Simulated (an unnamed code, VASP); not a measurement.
# Ge (Germanium) in two plane-wave programs

Wanted: the spread between two codes on one cell, functional and k mesh. Of the first pair: The structure shown is the start of the unnamed-code relaxation below; VASP solves that cell, so the two are compared at the walk's first step.

Calculated with the unnamed code; plane waves, with VASP 6.6.1 beside it; r2SCAN.

### Step 1. Set-up

It takes space group Imma (No. 74, orthorhombic). The conventional cell has a = 3.852 Å, b = 4.015 Å, c = 5.731 Å, α = 90.00°, β = 90.00°, γ = 90.00°. Nearest to Ge lie 4 Ge at 2.41 to 2.45 Å.

As a file:

```cif
data_structure
_symmetry_space_group_name_H-M 'P 1'
_symmetry_Int_Tables_number 1
_cell_length_a 3.9938
_cell_length_b 3.9938
_cell_length_c 3.8515
_cell_angle_alpha 61.172
_cell_angle_beta 61.172
_cell_angle_gamma 60.350
_cell_volume 44.31
loop_
_atom_site_label
_atom_site_type_symbol
_atom_site_fract_x
_atom_site_fract_y
_atom_site_fract_z
_atom_site_occupancy
Ge1 Ge 0.49807 0.49807 0.50191 1
Ge2 Ge 0.75193 0.75193 0.74804 1
```

### Step 2. The unnamed code: relaxation, r2SCAN

The unnamed code runs on its PAW soft_1 files.

The two programs are compared at the cell with which this relaxation starts, whose forces are those of its first step.

input.yaml reads:

```yaml
crystal:
  lattice:
    - [-0.0577531323, 2.781197047, 2.8656613986]
    - [2.781197047, -0.0577531323, 2.8656613986]
    - [2.7234439148, 2.7234439148, 0.0]
  atoms:
    - { symbol: Ge, position: [0.4980663875, 0.4980663875, 0.5019095035] }
    - { symbol: Ge, position: [0.7519336125, 0.7519336125, 0.7480904965] }
  conventional_axes: [[0, 0, 1], [1, -1, 0], [1, 1, -1]]
kpoints:
  mp_grid: { grid: [12, 12, 12], shift: [0.5, 0.5, 0.5] }
hamiltonian:
  xc: r2scan
  pseudopotentials: { kind: paw, paw: { folder: soft_1 } }
scf:
  occupations: { method: gaussian, width: 0.02 }
output:
  forces: true
  stress: true
  eigenvalues: true
relax:
  adjacent_minimum: "off"
  f_tol: 0.001
  max_steps: 60
  cell: { stress_tol: 0.01, fix: [a, angles] }
```

Launch:

```bash
$ dft run input.yaml --threads 4 --pin off --max-ram 10240MiB --backend cpu --events-out ev --progress --plain --runs-dir out
```

Numbers of over 12 decimals in the logs are rounded to 6 here.

Log:

```text
Engine: dft, aarch64-unknown-linux-gnu
Pseudopotentials: kind: paw
Pseudopotential: Ge, paw, valence charge 14, recommended cutoff 500 eV (meta_gga), soft_1/Ge.paw
Functional definition: r2SCAN
  parameter k0 = 0.174
  parameter k1 = 0.065
  parameter a1 = 4.9479
  exchange = r2scan_x(k0 = k0, k1 = k1, a1 = a1)
  correlation = r2scan_c
Crystal: 2 atoms, lattice volume = 44.313 Å³
Basis set: ecut = 500 eV, 1139 PW (Γ), exchange–correlation on 120×120×120 points (64 copies of the dense FFT grid, shifted against one another)
Bands: 18, of which v1, the nominal top of the filled ones, is band 14 counted from 1 (13 counted from 0)
Symmetry: 4 space group operations
Space group: C2/m (ITA 12), of the structure as read, at distance tolerance 3.5e-5 Å
k-points: 468 of 1728
Non-local potential: Ge, projectors of the file, l = 0: 2, l = 1: 2, l = 2: 3, l = 3: 1
PAW form: soft (Blöchl's): semilocal exchange-correlation on the pseudo side does not see the compensation charge
PAW frozen core: Ge, regenerated for the run's functional (the file was generated under x = pbe(κ = 0.804, μ = 0.219515), c = pbe(β = 0.066725))
PAW one-centre angular grid: Ge, 590 points (default); XC on 160 Gauss nodes
Initial density: superposition of atomic densities (chi_scale 0.1, normalization cell)
Initial wavefunctions: pseudopotential atomic-orbital guess
Functional: x = r2scan, c = r2scan; τ floored in thin density (d = 2e-4 eV/Å³)
iter 1 solved again at ethr=1.76e-3 eV; its pass at ethr=3.10e-3 eV (dr2=4.93e-1 eV) is discarded
SCF iter   1: F=—  HF=-8605.723758 eV  |F-HF|=—  |Δ(HF+E_count)|=         —  Δρ=3.85e-2  dr2=4.98e-1  dr2_τ=5.15e-3  ethr=1.76e-3  ⟨swp⟩=1.0  Hψ=51731  notcnv=0
preconditioner: auto → none  [insulator: Δε(μ)=0.333 eV  Ē_g=24.445 eV  σ=0.020 eV  W_gap=1.00  n_scr=14 (ndim 8)  ℏωp=29.5 eV  f_vac=0.000  D(μ)=0.00/eV (n_scr^D=0)  ε∞_Penn≈2.5]
SCF iter   2: F=—  HF=-8605.766180 eV  |F-HF|=—  |Δ(HF+E_count)|=   4.24e-2  Δρ=1.95e-2  dr2=1.05e-1  dr2_τ=6.96e-4  ethr=1.76e-3  ⟨swp⟩=2.1  Hψ=10356  notcnv=0
SCF iter   3: F=—  HF=-8605.798292 eV  |F-HF|=—  |Δ(HF+E_count)|=   3.21e-2  Δρ=3.14e-3  dr2=1.78e-3  dr2_τ=3.97e-5  ethr=3.74e-4  ⟨swp⟩=3.2  Hψ=16982  notcnv=0
SCF iter   4: F=—  HF=-8605.796691 eV  |F-HF|=—  |Δ(HF+E_count)|=   1.60e-3  Δρ=6.60e-4  dr2=7.55e-5  dr2_τ=1.15e-6  ethr=6.35e-6  ⟨swp⟩=2.1  Hψ=16913  notcnv=0
SCF iter   5: F=—  HF=-8605.796718 eV  |F-HF|=—  |Δ(HF+E_count)|=   2.75e-5  Δρ=1.47e-4  dr2=3.74e-6  dr2_τ=9.33e-8  ethr=2.70e-7  ⟨swp⟩=2.0  Hψ=14976  notcnv=0
SCF iter   6: F=-8605.796720 eV  HF=-8605.796720 eV  |F-HF|=1.67e-9  |Δ(HF+E_count)|=   1.43e-6  Δρ=1.13e-5  dr2=3.27e-8  dr2_τ=1.20e-9  ethr=3.57e-10  ⟨swp⟩=3.8  Hψ=41745  notcnv=0
SCF 1 converged in 6 iterations: F = -8605.796720 eV  dr2 = 3.27e-8
  greatest PAW one-centre occupation: 0.998 electrons in one spin orbital (limit 2), on the Ge atom at site 1 (counted from 0), in its partial waves of l = 2
relax step   1: F+E_penalty+E_count = -8605.79671980 eV  Δ(F+E_penalty+E_count) = +0.000e0 eV  max|allowed force component| = 9.858e-2 eV/Å  Δτ_max = 0.0000 Å  P = +2.367 GPa  Ω = 44.313 Å³  fix = [a, alpha, beta, gamma]  reactions: a +6.601 GPa; beta +0.003 GPa/rad  (6 SCF iters, dr2 threshold 1.00e-7 eV, accepted)
[...]
relax step   2: F+E_penalty+E_count = -8605.79730448 eV  Δ(F+E_penalty+E_count) = -5.847e-4 eV  max|allowed force component| = 3.881e-3 eV/Å  Δτ_max = 0.0038 Å  P = +2.049 GPa  Ω = 44.472 Å³  energy of the carried Pulay correction = -2.386e-5 eV  fix = [a, alpha, beta, gamma]  reactions: a +6.165 GPa; beta +0.003 GPa/rad  (4 SCF iters, dr2 threshold 2.00e-7 eV, accepted)
[...]
relax step   3: F+E_penalty+E_count = -8605.79730936 eV  Δ(F+E_penalty+E_count) = -4.876e-6 eV  max|allowed force component| = 1.372e-3 eV/Å  Δτ_max = 0.0001 Å  P = +2.045 GPa  Ω = 44.473 Å³  energy of the carried Pulay correction = -2.402e-5 eV  fix = [a, alpha, beta, gamma]  reactions: a +6.142 GPa; beta +0.003 GPa/rad  (3 SCF iters, dr2 threshold 7.98e-9 eV, accepted)
[...]
relax step   4: F+E_penalty+E_count = -8605.79731012 eV  Δ(F+E_penalty+E_count) = -7.640e-7 eV  max|allowed force component| = 4.492e-6 eV/Å  Δτ_max = 0.0001 Å  P = +2.048 GPa  Ω = 44.472 Å³  energy of the carried Pulay correction = -2.382e-5 eV  fix = [a, alpha, beta, gamma]  reactions: a +6.143 GPa; beta +0.003 GPa/rad  (3 SCF iters, dr2 threshold 5.35e-10 eV, accepted)
[...]
relax step   5: F+E_penalty+E_count = -8605.79733324 eV  Δ(F+E_penalty+E_count) = -2.311e-5 eV  max|allowed force component| = 5.100e-6 eV/Å  Δτ_max = 0.0000 Å  P = +2.048 GPa  Ω = 44.472 Å³  fix = [a, alpha, beta, gamma]  reactions: a +6.143 GPa; beta +0.003 GPa/rad  stress off target by 8.86e-4 GPa on what of the cell is left free  SCF on the basis re-selected at this cell (its energy is not comparable with the rows above)  (5 SCF iters)
basis re-selected at this cell: Δ(F+E_penalty+E_count) = -2.311e-5 eV, ΔP = +0.000 GPa vs the last step (what re-selecting the basis moved, of the pressure what is left beyond the Pulay correction that the steps carried, after the strain that the cell walked since its last selection, with what the two solves' SCF thresholds leave and, on support functions, any second-order correction that the steps lacked; it is no m [...]
SCF converged after 5 iterations
Free energy (F): -8605.797333 eV
Harris-Foulkes:  -8605.797333 eV  (|F-HF|=1.82e-12)
Internal energy: -8605.797333 eV  (E = F + TS)
E sigma→0 (E₀):  -8605.797333 eV
Fermi energy:    8.743177 eV
--- Per-component energies (eV) ---
  E_band       = -312.988388
  E_kinetic    = 185.616825
  E_local      = -4475.432858  (includes V_loc(G=0)·N_el)
  E_nonlocal   = 436.907390
  E_hartree    = 2137.974784
  E_xc         = -132.112836
  E_vxc        = -137.160865  (∫ρ·V_xc dr)
  E_paw        = -4052.748482  (= ΣΔE_a)
  E_vpaw       = -606.034754  (= ΣTr[D̂ρ^β])
  E_aug_tail   = -0.000009  (compensation charges beyond the density's cutoff)
  E_vtau       = 7.166319  (kinetic-family band-sum trace: ∫τ·v_τ [+ j·A + Jᵃ·Aᵃ] dr)
  E_ewald      = -2703.830625
  E_core_change = -2.171521  (= ΣΔE_core)
  E_smearing   = -0.000000  (= −TS)
  E_closure    = -0.000000  (closes the sum)
  Σ components = -8605.797333   (vs F -8605.797333, Δ=0.00e0)
--- Forces (eV/Å), atoms counted from 1 ---
  atom   1  Ge     0.00000118     0.00000118    -0.00000510
  atom   2  Ge    -0.00000118    -0.00000118     0.00000510
  max |Σ_I F_I| component: 0.00e0 eV/Å
--- Stress (GPa, compression-positive) ---
        3.071624       3.071409      -0.002045
        3.071409       3.071624      -0.002045
       -0.002045      -0.002045       0.000886
  P = ⅓ Tr σ = 2.0480 GPa (20.480 kbar)
--- Band table (eV; the first three rows and the last of 468) ---
  k-point 0: bands = [... 10 lower, -4.8251, 8.0385, 8.4343, 8.5917, 9.5165, 11.1267, 11.5326, 11.6954]
  k-point 1: bands = [... 10 lower, -4.6957, 6.9658, 7.9575, 8.3725, 9.8940, 11.2638, 11.5737, 12.7047]
  k-point 2: bands = [... 10 lower, -4.3831, 5.2322, 7.5216, 8.0500, 9.7914, 11.7595, 12.0988, 13.8784]
  k-point 467: bands = [... 10 lower, -2.4277, 0.7021, 6.2286, 6.8227, 9.6002, 12.4315, 12.7588, 16.4817]
--- Relaxed structure (4 steps of the walk, 4 accepted, 1 SCFs on fresh bases) ---
  F+E_penalty+E_count = -8605.79733324 eV   max|allowed force component| = 5.100e-6 eV/Å   (the final SCF, on the basis selected at the relaxed cell)
  cell:  # Å, volume = 44.4718 Å³
    - [-0.058168, 2.781612, 2.875090]
    - [2.781612, -0.058168, 2.875090]
    - [2.7234439148, 2.7234439148, -1.5635004317597852e-13]
  atoms:
    - { symbol: Ge, position: [0.497398, 0.497398, 0.502579] }
    - { symbol: Ge, position: [0.752602, 0.752602, 0.747421] }
```

The job ended after 49 s (4 threads of Arm Neoverse V1, shared host; peak memory 0.8 GiB).

[end of part 1 of 4]

[Lines on the potential files, build, host, timing and source positions are cut from VASP's logs without a mark.]

[Logs are printed without paths, hosts, clocks, repeated set-up lines and the standing remarks that a program may print on its own settings, such as how far it seeks lower states.]

[Hosts, paths, dates, database ids (printed as entryN), source tags and the programs' standing remarks are cut or masked in the printed files.]

[VASP runs that did not converge can be left out without a line of their own.]
